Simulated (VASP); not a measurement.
# Ta2O5 (I4/mmm) in VASP: single point with PBEsol

Aim: the single point of Ta2O5 with PBEsol.

Program: VASP 6.6.1. These are calculated values, not measurements. Logs are shortened: lines on timing, memory, paths and dates and some standing lists are left out, and cuts for length are marked.

## 1. The cell of the first run

The structure is tetragonal, space group I4/mmm (No. 139). Conventional cell: a = 5.381 Å, b = 5.381 Å, c = 9.577 Å, α = 90.00°, β = 90.00°, γ = 90.00°. Ta (site symmetry 4mm) has 5 O at 1.88 to 1.97 Å within 2.5 Å. O (site symmetry 4/mmm) has 2 Ta at 1.88 Å within 2.5 Å. Within 2.7 Å of O (site symmetry 2/m) lie 2 Ta at 1.97 Å and 4 O at 2.69 Å.

## 2. Single point, PBEsol

Contents of INCAR:

```
SYSTEM = Ta2O5
PREC = Accurate ; ENCUT = 520
EDIFF = 1E-7 ; ISMEAR = 0
SIGMA = 0.05 ; LREAL = .FALSE.
LASPH = .TRUE. ; NELM = 100
ALGO = Normal ; ISIF = 2
LWAVE = .FALSE. ; LCHARG = .TRUE.
GGA = PS ; LELF = .TRUE.
LVHAR = .TRUE. ; NBANDS = 35
```

Contents of KPOINTS:

```
regular mesh
0
G
  8 8 8
  0 0 0
```

Contents of POSCAR:

```
Ta2O5
1.0
   -2.6904838206      2.6904838206      4.7884217886
    2.6904838206     -2.6904838206      4.7884217886
    2.6904838206      2.6904838206     -4.7884217886
Ta O
2 5
Direct
    0.1967529825      0.1967529825      0.0000000000
    0.8032470175      0.8032470175      0.0000000000
    0.0000000000      0.0000000000      0.0000000000
    0.5000000000      0.0000000000      0.0000000000
    0.0000000000      0.5000000000      0.0000000000
    0.0000000000      0.0000000000      0.5000000000
    0.5000000000      0.5000000000      0.5000000000
```

Potentials or basis: VASP PAW PBE potentials, release 64 (Ta_pv, O).

Started as:

```sh
> cat potpaw_PBE.64/Ta_pv/POTCAR potpaw_PBE.64/O/POTCAR > POTCAR
> mpirun -np 1 vasp_std > vasp.out
```

OUTCAR:

```text
SYSTEM = Ta2O5
   PREC = Accurate
   ENCUT = 520
   EDIFF = 1E-7
   ISMEAR = 0
   LREAL = .FALSE.
   LASPH = .TRUE.
   NELM = 100
   ISIF = 2
   GGA = PS

 ion  position               nearest neighbor table
   1  0.197  0.197  0.000-   3 1.88   4 1.97   5 1.97   7 1.97   6 1.97
   2  0.803  0.803  0.000-   3 1.88   4 1.97   5 1.97   6 1.97   7 1.97
   3  0.000  0.000  0.000-   1 1.88   2 1.88
   4  0.500  0.000  0.000-   1 1.97   2 1.97
   5  0.000  0.500  0.000-   1 1.97   2 1.97
   6  0.000  0.000  0.500-   1 1.97   2 1.97
   7  0.500  0.500  0.500-   2 1.97   1 1.97

  LATTYP: Found a body centered tetragonal cell.
 ALAT       =     5.3809676412
 C/A-ratio  =     1.7797623431

  Lattice vectors:

 A1 = (  -2.6904838206,   2.6904838206,   4.7884217886)
 A2 = (   2.6904838206,  -2.6904838206,   4.7884217886)
 A3 = (   2.6904838206,   2.6904838206,  -4.7884217886)

Analysis of symmetry for initial positions (statically):
=====================================================================
 Subroutine PRICEL returns:
 Original cell was already a primitive cell.

 Routine SETGRP: Setting up the symmetry group for a
 body centered tetragonal supercell.

 Subroutine GETGRP returns: Found 16 space group operations
 (whereof 16 operations were pure point group operations)
 out of a pool of 16 trial point group operations.

The static configuration has the point symmetry D_4h.

Analysis of symmetry for dynamics (positions and initial velocities):
=====================================================================
 Subroutine PRICEL returns:
 Original cell was already a primitive cell.

 Routine SETGRP: Setting up the symmetry group for a
 body centered tetragonal supercell.

 Subroutine GETGRP returns: Found 16 space group operations
 (whereof 16 operations were pure point group operations)
 out of a pool of 16 trial point group operations.

The dynamic configuration has the point symmetry D_4h.

 Subroutine INISYM returns: Found 16 space group operations
 (whereof 16 operations are pure point group operations),
 and found     1 'primitive' translations

----------------------------------------------------------------------------------------

[... 102 lines left out ...]
   EDIFF  = 0.1E-06   stopping-criterion for ELM
   LREAL  =      F    real-space projection
   EDIFFG = 0.1E-05   stopping-criterion for IOM
   NSW    =      0    number of steps for IOM
   IBRION =     -1    ionic relax: 0-MD 1-quasi-New 2-CG
   NFREE  =      0    steps in history (QN), initial steepest desc. (CG)
   ISIF   =      2    stress and relaxation
   ISYM   =      2    0-nonsym 1-usesym 2-fastsym
   POTIM  = 0.5000    time-step for ionic-motion
   TEBEG  =    0.0;   TEEND  =   0.0 temperature during run
   PSTRESS=    0.0 pullay stress
   NELECT =      52.0000    total number of electrons
   NUPDOWN=      -1.0000    fix difference up-down
   EMIN   =  10.00;   EMAX   =-10.00  energy-range for DOS
   EFERMI =   0.00;   METHOD = LEGACY
   ISMEAR =     0;   SIGMA  =   0.05  broadening in eV -4-tet -1-fermi 0-gaus
   EFERMI_NEDOS =   21; number of points for ismear=-14 and -15
   IALGO  =     38    algorithm
   IMIX   =      4    mixing-type and parameters
     AMIX     =   0.40;   BMIX     =  1.00
     AMIX_MAG =   1.60;   BMIX_MAG =  1.00
  volume/ion in A,a.u.               =      19.81       133.66
  Fermi-wavevector in a.u.,A,eV,Ry     =   1.180606  2.231021 18.964207  1.393830
  Thomas-Fermi vector in A             =   2.316895
   LORBIT       =      0    0 simple, 1 ext, 2 COOP (PROOUT), +10 PAW based schemes
   GGA     = PS    functional components
   LHFCALC =     F    Hartree Fock is set to
   AEXX    =    0.0000 exact exchange contribution
   IVDW    =     0    specifies the selected vdW correction
   LEPSILON=     F    determine dielectric tensor
   LRPA    =     F    only Hartree local field effects (RPA)
 non-spin polarized calculation
 Gauss-broadening in eV      SIGMA  =   0.05
  energy-cutoff  :      520.00
  volume of cell :      138.65
 maximum number of plane-waves:      3772
 NGX is ok and might be reduce to    48
   NGX = 23   NGY = 23   NGZ = 23

 number of electron      51.9999992 magnetization

 Free energy of the ion-electron system (eV)
  ---------------------------------------------------
  ext. energy  EPLUGINS =         0.00000000
  ---------------------------------------------------
  free energy    TOTEN  =       -69.85585272 eV

  energy without entropy =      -69.85585272  energy(sigma->0) =      -69.85585272

 E-fermi :  -0.2106     XC(G=0):  -7.9958

 val. band max:       -0.4644781693   @ k =   0.0000   0.0000   0.0000
 cond. band min:       1.0318094166   @ k =   0.0000   0.0000   0.0000
 fundamental gap:      1.4962875859
 Fermi energy:        -0.2106055831

 k-point     1 :       0.0000    0.0000    0.0000
  band No.  band energies     occupation
      1     -35.9769      2.00000
      2     -35.8723      2.00000
      3     -35.6294      2.00000
      4     -35.6294      2.00000
      5     -35.5472      2.00000
      6     -35.5472      2.00000
[... 901 lines left out ...]
     34       4.9134      0.00000
     35       5.8526      0.00000

 [... further k-points ...]

------------------------ aborting loop because EDIFF is reached ----------------------------------------

  FORCE on cell =-STRESS in cart. coord.  units (eV):
  Direction    XX          YY          ZZ          XY          YZ          ZX
  --------------------------------------------------------------------------------------
  -------------------------------------------------------------------------------------
  Total       -9.2893654     -9.2893654     -1.6977984      0.0000000      0.0000000      0.0000000
  in kB     -107.3454080   -107.3454080    -19.6193012      0.0000000      0.0000000      0.0000000
  external PRESSURE =     -78.1033724 kB  Pullay stress =       0.0000000 kB

 VOLUME and BASIS-vectors are now :
 -----------------------------------------------------------------------------
  energy-cutoff  :      520.00
  volume of cell :      138.65
      direct lattice vectors                 reciprocal lattice vectors
    -2.690483821  2.690483821  4.788421789     0.000000000  0.185840181  0.104418537
     2.690483821 -2.690483821  4.788421789     0.185840181  0.000000000  0.104418537
     2.690483821  2.690483821 -4.788421789     0.185840181  0.185840181  0.000000000

 POSITION                                       TOTAL-FORCE (eV/Angst)
 -----------------------------------------------------------------------------------
      0.00000      0.00000      1.88427         0.000000      0.000000      1.257794
      0.00000      0.00000      7.69257         0.000000      0.000000     -1.257794
      0.00000      0.00000      0.00000        -0.000000     -0.000000     -0.000000
     -1.34524      1.34524      2.39421        -0.000000     -0.000000     -0.000000
      1.34524     -1.34524      2.39421        -0.000000     -0.000000     -0.000000
      1.34524      1.34524     -2.39421        -0.000000     -0.000000     -0.000000
      1.34524      1.34524      2.39421        -0.000000     -0.000000     -0.000000
 -----------------------------------------------------------------------------------
    total drift:                                0.000000      0.000000     -0.000000

  FREE ENERGIE OF THE ION-ELECTRON SYSTEM (eV)
  ---------------------------------------------------
  free  energy   TOTEN  =       -69.8558527209 eV

  energy  without entropy=      -69.8558527209  energy(sigma->0) =      -69.85585272
```

OSZICAR:

```text
N       E                     dE             d eps       ncg     rms          rms(c)
DAV:   1     0.435817114029E+03    0.43582E+03   -0.27702E+04  4306   0.139E+03
DAV:   2    -0.527736975778E+02   -0.48859E+03   -0.47306E+03  5291   0.376E+02
DAV:   3    -0.841476985484E+02   -0.31374E+02   -0.31204E+02  4616   0.970E+01
DAV:   4    -0.846334845220E+02   -0.48579E+00   -0.48421E+00  5310   0.131E+01
DAV:   5    -0.846415549168E+02   -0.80704E-02   -0.80648E-02  4976   0.165E+00    0.469E+01
DAV:   6    -0.705288994822E+02    0.14113E+02   -0.68238E+01  4872   0.497E+01    0.172E+01
DAV:   7    -0.700255774882E+02    0.50332E+00   -0.48343E+00  4818   0.127E+01    0.125E+01
DAV:   8    -0.698798991375E+02    0.14568E+00   -0.75825E-01  5180   0.697E+00    0.341E+00
DAV:   9    -0.698513702303E+02    0.28529E-01   -0.67669E-02  4898   0.200E+00    0.689E-01
DAV:  10    -0.698535789618E+02   -0.22087E-02   -0.16424E-02  4570   0.744E-01    0.279E-01
DAV:  11    -0.698551509162E+02   -0.15720E-02   -0.18555E-03  5510   0.273E-01    0.489E-02
DAV:  12    -0.698557917349E+02   -0.64082E-03   -0.50133E-04  4725   0.141E-01    0.232E-02
DAV:  13    -0.698558421767E+02   -0.50442E-04   -0.50254E-05  5116   0.438E-02    0.123E-02
DAV:  14    -0.698558513239E+02   -0.91473E-05   -0.87340E-06  4574   0.197E-02    0.500E-03
DAV:  15    -0.698558527761E+02   -0.14522E-05   -0.14920E-06  5046   0.702E-03    0.902E-04
DAV:  16    -0.698558527209E+02    0.55159E-07   -0.65334E-08  3614   0.197E-03
   1 F= -.69855853E+02 E0= -.69855853E+02  d E =-.254697E-14
```

stdout:

```text
POSCAR found type information on POSCAR TaO
 POSCAR found :  2 types and       7 ions
 scaLAPACK will be used
 -----------------------------------------------------------------------------
|                                                                             |
|                                                                             |
|     You enforced a specific xc type in the INCAR file but a different       |
|     I HOPE YOU KNOW WHAT YOU ARE DOING!                                     |
|                                                                             |
 -----------------------------------------------------------------------------

 LDA part: xc-table for (Slater+PW92), standard interpolation
 POSCAR, INCAR and KPOINTS ok, starting setup
 FFT: planning ... GRIDC
 FFT: planning ... GRID_SOFT
 FFT: planning ... GRID
 WAVECAR not read
 entering main loop
```

Wall time 4.3 min (1 thread of AMD EPYC 9R45 (Zen 5), shared host); peak memory 0.42 GiB.

What came out:

```
Free energy            : -69.8559 eV
Pressure               : -7.8 GPa
Largest force          : 1.258 eV/Å
Band gap on the k mesh : 1.50 eV
```

Forces on the atoms (eV/Å):
```
Ta   0.000  0.000  1.258
Ta   0.000  0.000 -1.258
O    0.000  0.000  0.000
O    0.000  0.000  0.000
O    0.000  0.000  0.000
O    0.000  0.000  0.000
O    0.000  0.000  0.000
```

Caveat: the stress differs along the axes, from -11 to -2 GPa; the PAW data sets were made with another functional, which shifts forces and pressure a little; spin-orbit coupling is left out, which moves the levels of the heavy elements. A k mesh can miss the band edges.
